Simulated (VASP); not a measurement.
# C (Graphite): structure and properties in VASP, part 2 of 8

What structure and properties does r2SCAN give C (Graphite), and how near are they to the measured ones? Left out of this account: 1 further run (core levels: core levels are not valid at this level). The start is a cell from a database of measured crystal structures.

VASP 6.6.1, plane waves and PAW; the level of theory is named at each step.

So far, gap on the k-mesh (eV): step 2 (relaxing cell and atoms (r2SCAN)) 1.53. The relaxed cell has a = 2.458, c = 7.043 Å (conventional setting).

## 3. Second relaxation

Level of this step: r2SCAN; plane waves and PAW (C) (VASP).

A relaxation keeps the plane waves of the cell it began with, so it is repeated from the new cell, on a basis made for it. The mesh changes with the cell too.

File INCAR:

```
SYSTEM = C
PREC = Accurate
ENCUT = 520
EDIFF = 1E-06
NELM = 100
ISMEAR = 0
SIGMA = 0.05
LREAL = .FALSE.
ALGO = Normal
METAGGA = R2SCAN
LASPH = .TRUE.
NBANDS = 14
LORBIT = 11
LWAVE = .FALSE.
LCHARG = .FALSE.
KPAR = 4
IBRION = 2
NSW = 60
ISIF = 3
EDIFFG = -0.01
```

File POSCAR:

```
C
1.0
    2.4577244844      0.0000000000      0.0000000000
   -1.2288622422      2.1284518390      0.0000000000
    0.0000000000      0.0000000000      7.0433122911
C
4
Direct
    0.0000000000      0.0000000000      0.2500000000
    0.0000000000      0.0000000000      0.7500000000
    0.3333333333      0.6666666667      0.2500000000
    0.6666666667      0.3333333333      0.7500000000
```

File KPOINTS:

```
Automatic mesh
0
Gamma
10 10 3
0 0 0
```

Potentials, in the order of the species: C (PBE family, release 64).

Launch:

```console
$ mpirun -np 4 vasp_std
```

Log:

```text
[banner, memory and clock lines left out]
running    4 mpi-ranks, on    1 nodes
 distrk:  each k-point on    1 cores,    4 groups
 distr:  one band on    1 cores,    1 groups

 POSCAR found type information on POSCAR C
 POSCAR found :  1 types and       4 ions
 [... a notice as in an earlier step ...]

 LDA part: xc-table for (None), standard interpolation
 POSCAR, INCAR and KPOINTS ok, starting setup
 FFT: planning ... GRIDC
 FFT: planning ... GRID_SOFT
 FFT: planning ... GRID
 WAVECAR not read
 entering main loop
       N       E                     dE             d eps       ncg     rms          rms(c)
DAV:   1     0.417585650512E+02    0.41759E+02   -0.82029E+03   784   0.107E+03
DAV:   2    -0.415576984951E+02   -0.83316E+02   -0.75275E+02  1090   0.210E+02
DAV:   3    -0.455077240136E+02   -0.39500E+01   -0.39135E+01  1012   0.443E+01
DAV:   4    -0.455497256366E+02   -0.42002E-01   -0.41992E-01   984   0.535E+00
DAV:   5    -0.455504972340E+02   -0.77160E-03   -0.77147E-03  1018   0.702E-01    0.827E+00
DAV:   6    -0.402132094922E+02    0.53373E+01   -0.10783E+00   868   0.730E+00    0.587E+00
DAV:   7    -0.397507587191E+02    0.46245E+00   -0.12368E+00   874   0.752E+00    0.185E+00
DAV:   8    -0.397582952647E+02   -0.75365E-02   -0.35047E-02   970   0.131E+00    0.664E-01
DAV:   9    -0.397606023977E+02   -0.23071E-02   -0.16568E-03   856   0.346E-01    0.405E-02
DAV:  10    -0.397606621750E+02   -0.59777E-04   -0.32160E-05   978   0.505E-02    0.322E-02
DAV:  11    -0.397606774547E+02   -0.15280E-04   -0.89668E-06   922   0.242E-02    0.170E-03
DAV:  12    -0.397606774007E+02    0.53945E-07   -0.12486E-07   794   0.293E-03
   1 F= -.39760677E+02 E0= -.39760677E+02  d E =-.397607E+02
 curvature:   0.00 expect dE= 0.000E+00 dE for cont linesearch  0.000E+00
 trial: gam= 0.00000 g(F)=  0.315E-45 g(S)=  0.113E-05 ort = 0.000E+00 (trialstep = 0.100E+01)
 search vector abs. value=  0.113E-05
 reached required accuracy - stopping structural energy minimisation
```

The job ended after 14 s (4 MPI ranks of Intel Xeon Platinum 8488C (Sapphire Rapids), shared host; peak memory 0.51 GiB).

Parts of OUTCAR (step 3):

```text
  LATTYP: Found a hexagonal cell.
 ALAT       =     2.4577244844
 C/A-ratio  =     2.8657859479

 Found     28 irreducible k-points:

   k-points           NKPTS =     28   k-points in BZ     NKDIM =     28   number of bands    NBANDS=     14

   dimension x,y,z NGX =    18 NGY =   18 NGZ =   54
   dimension x,y,z NGXF=    36 NGYF=   36 NGZF=  108

   ENCUT  =  520.0 eV  38.22 Ry    6.18 a.u.   4.57  4.57 13.10*2*pi/ulx,y,z

   NELECT =      16.0000    total number of electrons

 E-fermi :   3.7871

 k-point     1 :       0.0000    0.0000    0.0000
  band No.  band energies     occupation
    ...
      4      -3.0164      2.00000
      5       1.0454      2.00000
      6       1.0454      2.00000
      7       1.0568      2.00000
      8       1.0568      2.00000
      9       8.2900      0.00000
     10      12.9633      0.00000
     11      12.9633      0.00000
     12      12.9983      0.00000
     13      12.9983      0.00000
    ...

 k-point     2 :       0.1000    0.0000    0.0000
  band No.  band energies     occupation
    ...
      4      -2.7257      2.00000
      5       0.0462      2.00000
      6       0.0714      2.00000
      7       0.5333      2.00000
      8       0.5530      2.00000
      9       8.5946      0.00000
     10      13.0413      0.00000
     11      13.1160      0.00000
     12      14.0202      0.00000
     13      14.0547      0.00000
    ...

  Total        0.0011314      0.0011314      0.0095367     -0.0000000      0.0000000      0.0000000
  in kB        0.0491974      0.0491974      0.4147011     -0.0000000      0.0000000      0.0000000
  external PRESSURE =       0.1710319 kB  Pullay stress =       0.0000000 kB

  energy-cutoff  :      520.00
  volume of cell :       36.84
      direct lattice vectors                 reciprocal lattice vectors
     2.457724484  0.000000000  0.000000000     0.406880432  0.234912527  0.000000000
    -1.228862242  2.128451839  0.000000000     0.000000000  0.469825054  0.000000000
     0.000000000  0.000000000  7.043312291     0.000000000  0.000000000  0.141978654

 POSITION                                       TOTAL-FORCE (eV/Angst)
 -----------------------------------------------------------------------------------
      0.00000      0.00000      1.76083         0.000000     -0.000000      0.000000
      0.00000      0.00000      5.28248        -0.000000      0.000000     -0.000000
     -0.00000      1.41897      1.76083        -0.000000      0.000000      0.000000
      1.22886      0.70948      5.28248         0.000000     -0.000000     -0.000000
 -----------------------------------------------------------------------------------
    total drift:                                0.000000     -0.000000      0.000000

  FREE ENERGIE OF THE ION-ELECTRON SYSTEM (eV)
  ---------------------------------------------------
  free  energy   TOTEN  =       -39.7606774007 eV

  energy  without entropy=      -39.7606774007  energy(sigma->0) =      -39.76067740

 total charge
# of ion       s       p       d       tot
------------------------------------------
    1        0.879   1.784   0.000   2.663
    2        0.879   1.784   0.000   2.663
    3        0.878   1.787   0.000   2.665
    4        0.878   1.787   0.000   2.665
--------------------------------------------------
tot          3.514   7.141   0.000  10.654

[... 4 parts as in an earlier step ...]

[... 6 further parts left out ...]
```

This mesh shows a gap, but another run on the same cell finds none, so it misses the points where the bands meet.

Little changed from the start: no atom moved by 0.005 Å and no cell edge by 0.1 %.

This step gave:

```
irreducible k-points            : 28
Fermi energy                    : 3.787 eV
pressure                        : 0.01710 GPa
SCF cycles over all ionic steps : 12
```

It ends with forces that vanish by symmetry and a pressure of 0.02 GPa. The volume moved by under 0.01 %: the run met its threshold at the first step.

## 4. Single point with fields (r2SCAN)

The relaxed cell gets a fresh self-consistent run, on a basis set for its own volume, to fix the density and to check the remaining stress.

Edit INCAR of step 3 so:

```diff
@@ -14,7 +14,5 @@
 LWAVE = .FALSE.
-LCHARG = .FALSE.
-KPAR = 4
-IBRION = 2
-NSW = 60
-ISIF = 3
-EDIFFG = -0.01
+LCHARG = .TRUE.
+ISIF = 2
+LELF = .TRUE.
+LVHAR = .TRUE.
```

POSCAR is that of step 3.

KPOINTS is that of step 3.

Launch:

```console
$ mpirun -np 4 vasp_std
```

Log:

```text
[banner, memory and clock lines left out]
running    4 mpi-ranks, on    1 nodes
 distrk:  each k-point on    4 cores,    1 groups
 distr:  one band on    1 cores,    4 groups

 POSCAR found type information on POSCAR C
 POSCAR found :  1 types and       4 ions
 [... a notice as in an earlier step ...]

 LDA part: xc-table for (None), standard interpolation
|                                                                             |
|           W    W    AA    RRRRR   N    N  II  N    N   GGGG   !!!           |
|           W    W   A  A   R    R  NN   N  II  NN   N  G    G  !!!           |
|           W    W  A    A  R    R  N N  N  II  N N  N  G       !!!           |
|           W WW W  AAAAAA  RRRRR   N  N N  II  N  N N  G  GGG   !            |
|           WW  WW  A    A  R   R   N   NN  II  N   NN  G    G                |
|           W    W  A    A  R    R  N    N  II  N    N   GGGG   !!!           |
|                                                                             |
|     The number of bands has been changed from the values supplied in        |
|     The orbitals not found in the WAVECAR file will be initialized with     |
|     random numbers, which is usually adequate. For correlated               |
|     calculations, however, you should redo the groundstate calculation.     |
|     I found NBANDS = 14. Now, NBANDS = 16.                                  |
|                                                                             |

 POSCAR, INCAR and KPOINTS ok, starting setup
 FFT: planning ... GRIDC
 FFT: planning ... GRID_SOFT
 FFT: planning ... GRID
 WAVECAR not read
 entering main loop
       N       E                     dE             d eps       ncg     rms          rms(c)
DAV:   1     0.269660921358E+02    0.26966E+02   -0.78810E+03   896   0.933E+02
DAV:   2    -0.429087155202E+02   -0.69875E+02   -0.64076E+02  1280   0.191E+02
DAV:   3    -0.455282194075E+02   -0.26195E+01   -0.26075E+01  1144   0.347E+01
DAV:   4    -0.455501469435E+02   -0.21928E-01   -0.21898E-01  1144   0.373E+00
DAV:   5    -0.455505137420E+02   -0.36680E-03   -0.36679E-03  1128   0.462E-01    0.827E+00
DAV:   6    -0.402129277581E+02    0.53376E+01   -0.98973E-01  1024   0.639E+00    0.587E+00
DAV:   7    -0.397499512907E+02    0.46298E+00   -0.11000E+00  1032   0.666E+00    0.184E+00
DAV:   8    -0.397582725982E+02   -0.83213E-02   -0.42458E-02  1104   0.128E+00    0.676E-01
DAV:   9    -0.397606048536E+02   -0.23323E-02   -0.15846E-03   968   0.304E-01    0.394E-02
DAV:  10    -0.397606589467E+02   -0.54093E-04   -0.27399E-05  1208   0.406E-02    0.312E-02
DAV:  11    -0.397606772913E+02   -0.18345E-04   -0.84495E-06   952   0.207E-02    0.132E-03
DAV:  12    -0.397606774252E+02   -0.13395E-06   -0.17833E-07   960   0.304E-03
   1 F= -.39760677E+02 E0= -.39760677E+02  d E =-.753669E-16
```

Wall time 15 s (4 MPI ranks); peak memory 0.41 GiB; 43 s of CPU time.

Parts of OUTCAR (step 4):

```text
 Found     28 irreducible k-points:

   k-points           NKPTS =     28   k-points in BZ     NKDIM =     28   number of bands    NBANDS=     16

   NELECT =      16.0000    total number of electrons

 E-fermi :   3.8492

 k-point     1 :       0.0000    0.0000    0.0000
  band No.  band energies     occupation
    ...
      4      -3.0164      2.00000
      5       1.0453      2.00000
      6       1.0453      2.00000
      7       1.0568      2.00000
      8       1.0568      2.00000
      9       8.2900      0.00000
     10      12.9633      0.00000
     11      12.9633      0.00000
     12      12.9983      0.00000
     13      12.9983      0.00000
    ...

 k-point     2 :       0.1000    0.0000    0.0000
  band No.  band energies     occupation
    ...
      4      -2.7258      2.00000
      5       0.0462      2.00000
      6       0.0713      2.00000
      7       0.5333      2.00000
      8       0.5530      2.00000
      9       8.5946      0.00000
     10      13.0412      0.00000
     11      13.1160      0.00000
     12      14.0201      0.00000
     13      14.0546      0.00000
    ...

  Total        0.0012271      0.0012271      0.0103378      0.0000000      0.0000000      0.0000000
  in kB        0.0533619      0.0533619      0.4495368      0.0000000      0.0000000      0.0000000
  external PRESSURE =       0.1854202 kB  Pullay stress =       0.0000000 kB

 POSITION                                       TOTAL-FORCE (eV/Angst)
 -----------------------------------------------------------------------------------
      0.00000      0.00000      1.76083         0.000000     -0.000000     -0.000000
      0.00000      0.00000      5.28248        -0.000000     -0.000000      0.000000
     -0.00000      1.41897      1.76083        -0.000000      0.000000      0.000000
      1.22886      0.70948      5.28248         0.000000      0.000000     -0.000000
 -----------------------------------------------------------------------------------
    total drift:                                0.000000     -0.000000      0.000000

  FREE ENERGIE OF THE ION-ELECTRON SYSTEM (eV)
  ---------------------------------------------------
  free  energy   TOTEN  =       -39.7606774252 eV

  energy  without entropy=      -39.7606774252  energy(sigma->0) =      -39.76067743

[... 9 parts as in an earlier step ...]

[... 5 further parts left out ...]
```

Numbers from this step:

```yaml
scf_cycles: 12
bands: 16
fermi_energy: 3.849 eV
pressure: 0.01854 GPa
```

Valence electrons inside each PAW sphere by angular momentum. Sphere charges, by row:

```
atom  s (e)  p (e)  d (e)  tot (e)
  C1  0.879  1.784      0    2.663
  C2  0.879  1.784      0    2.663
  C3  0.878  1.787      0    2.665
  C4  0.878  1.787      0    2.665
```

ELF in the ac plane at fractional y = 0.000, with atoms of C within 0.2 Å of it. It is the smooth field of the valence electrons, not physical close to the nuclei.

Values, 24 rows by 13 columns, each cell a mean:
```
0.09 0.08 0.07 0.06 0.05 0.04 0.03 0.03 0.04 0.05 0.06 0.07 0.08
0.34 0.33 0.30 0.26 0.20 0.16 0.14 0.14 0.16 0.20 0.26 0.30 0.33
0.60 0.59 0.58 0.55 0.48 0.39 0.33 0.33 0.39 0.48 0.55 0.58 0.59
0.60 0.63 0.68 0.70 0.65 0.55 0.46 0.46 0.55 0.65 0.70 0.68 0.63
0.22 0.35 0.63 0.79 0.78 0.68 0.54 0.54 0.68 0.78 0.79 0.64 0.35
0.01 0.11 0.53 0.80 0.82 0.72 0.55 0.56 0.71 0.83 0.80 0.54 0.11
0.13 0.27 0.60 0.79 0.80 0.69 0.55 0.55 0.69 0.80 0.79 0.61 0.27
0.49 0.56 0.69 0.75 0.72 0.61 0.50 0.50 0.61 0.72 0.75 0.69 0.56
0.62 0.62 0.61 0.59 0.53 0.44 0.37 0.37 0.44 0.53 0.59 0.61 0.62
0.47 0.46 0.43 0.38 0.31 0.25 0.21 0.21 0.25 0.31 0.38 0.43 0.46
0.14 0.13 0.11 0.09 0.07 0.06 0.05 0.05 0.06 0.07 0.09 0.11 0.13
0.02 0.02 0.02 0.02 0.02 0.01 0.01 0.01 0.01 0.02 0.02 0.02 0.02
0.09 0.08 0.07 0.06 0.05 0.04 0.03 0.03 0.04 0.05 0.06 0.07 0.08
0.34 0.33 0.30 0.26 0.20 0.16 0.14 0.14 0.16 0.20 0.26 0.30 0.33
0.60 0.59 0.58 0.55 0.48 0.39 0.33 0.33 0.39 0.48 0.55 0.58 0.59
0.60 0.63 0.68 0.70 0.65 0.55 0.46 0.46 0.55 0.65 0.70 0.68 0.63
0.22 0.35 0.64 0.79 0.78 0.68 0.54 0.54 0.68 0.78 0.79 0.63 0.35
0.01 0.11 0.54 0.80 0.83 0.71 0.56 0.55 0.72 0.82 0.80 0.53 0.11
0.13 0.27 0.61 0.79 0.80 0.69 0.55 0.55 0.69 0.80 0.79 0.60 0.27
0.49 0.56 0.69 0.75 0.72 0.61 0.50 0.50 0.61 0.72 0.75 0.69 0.56
0.62 0.62 0.61 0.59 0.53 0.44 0.37 0.37 0.44 0.53 0.59 0.61 0.62
0.47 0.46 0.43 0.38 0.31 0.25 0.21 0.21 0.25 0.31 0.38 0.43 0.46
0.14 0.13 0.11 0.09 0.07 0.06 0.05 0.05 0.06 0.07 0.09 0.11 0.13
0.02 0.02 0.02 0.02 0.02 0.01 0.01 0.01 0.01 0.02 0.02 0.02 0.02
```
Columns run along a (2.5 Å), rows up along c (7.0 Å). Atoms in or near the plane, at fractional coordinates: C at (0.00, 0.25), C at (0.00, 0.75).

Electrostatic potential energy in the ac plane at fractional y = 0.000, with atoms of C within 0.2 Å of it. With pseudopotentials it is smooth inside the atoms' cores, unlike the true potential.

Ten even steps from '_' (-49 eV) to '@' (4 eV), each cell a mean:
```
@@@@@@@@@@@@@@@@@@@@@@@@@@
@@@@@@@@@@@@@@@@@@@@@@@@@@
%%%%@@@@@@@@@@@@@@@@@@@@%%
++**##%%%%@@%%%%@@%%%%##**
..__..**##%%%%%%%%##**..__
%%==__--############--__==
--..__++############++__..
::--++##%%%%%%%%%%%%##++--
%%%%%%@@@@@@@@@@@@@@@@%%%%
@@@@@@@@@@@@@@@@@@@@@@@@@@
@@@@@@@@@@@@@@@@@@@@@@@@@@
@@@@@@@@@@@@@@@@@@@@@@@@@@
@@@@@@@@@@@@@@@@@@@@@@@@@@
@@@@@@@@@@@@@@@@@@@@@@@@@@
%%%%@@@@@@@@@@@@@@@@@@@@%%
++**##%%%%@@%%%%@@%%%%##**
..__..**##%%%%%%%%##**..__
%%==__--############--__==
--..__++############++__..
::--++##%%%%%%%%%%%%##++--
%%%%%%@@@@@@@@@@@@@@@@%%%%
@@@@@@@@@@@@@@@@@@@@@@@@@@
@@@@@@@@@@@@@@@@@@@@@@@@@@
@@@@@@@@@@@@@@@@@@@@@@@@@@
```
Columns run along a (2.5 Å; values clipped at the 3rd and 97th percentile), rows up along c (7.0 Å). Atoms in or near the plane, at fractional coordinates: C at (0.00, 0.25), C at (0.00, 0.75).

Valence density in the ac plane at fractional y = 0.000, with atoms of C within 0.2 Å of it. It is the smooth field of the valence electrons, not physical close to the nuclei.

Ten even steps from '_' (0.0 e/Å³) to '@' (1.9 e/Å³), each cell a mean:
```
__________________________
__________________________
..........________........
====--::::........::::--==
######**====----====**####
##%%@@%%**++====++**%%@@%%
##%%%%##++==----==++##%%%%
++++++==--::::::::--==++++
::::....................::
__________________________
__________________________
__________________________
__________________________
__________________________
..........________........
====--::::........::::--==
######**====----====**####
##%%@@%%**++====++**%%@@%%
##%%%%##++==----==++##%%%%
++++++==--::::::::--==++++
::::....................::
__________________________
__________________________
__________________________
```
Columns run along a (2.5 Å), rows up along c (7.0 Å). Atoms in or near the plane, at fractional coordinates: C at (0.00, 0.25), C at (0.00, 0.75).

In this run the pressure is 0.02 GPa, small enough to go on.

[end of part 2 of 8]

[Lines on the potential files, build, host, timing and source positions are cut from VASP's logs without a mark.]

[Logs are printed without paths, hosts, clocks, repeated set-up lines and the standing remarks that a program may print on its own settings, such as how far it seeks lower states.]

[Hosts, paths, dates, database ids (printed as entryN), source tags and the programs' standing remarks are cut or masked in the printed files.]

[A measured line is paired with the nearest computed mode of its activity, which favours agreement.]

[In band tables of VASP the shares of atoms and orbitals are scaled to a sum of 1 inside the atoms' spheres.]
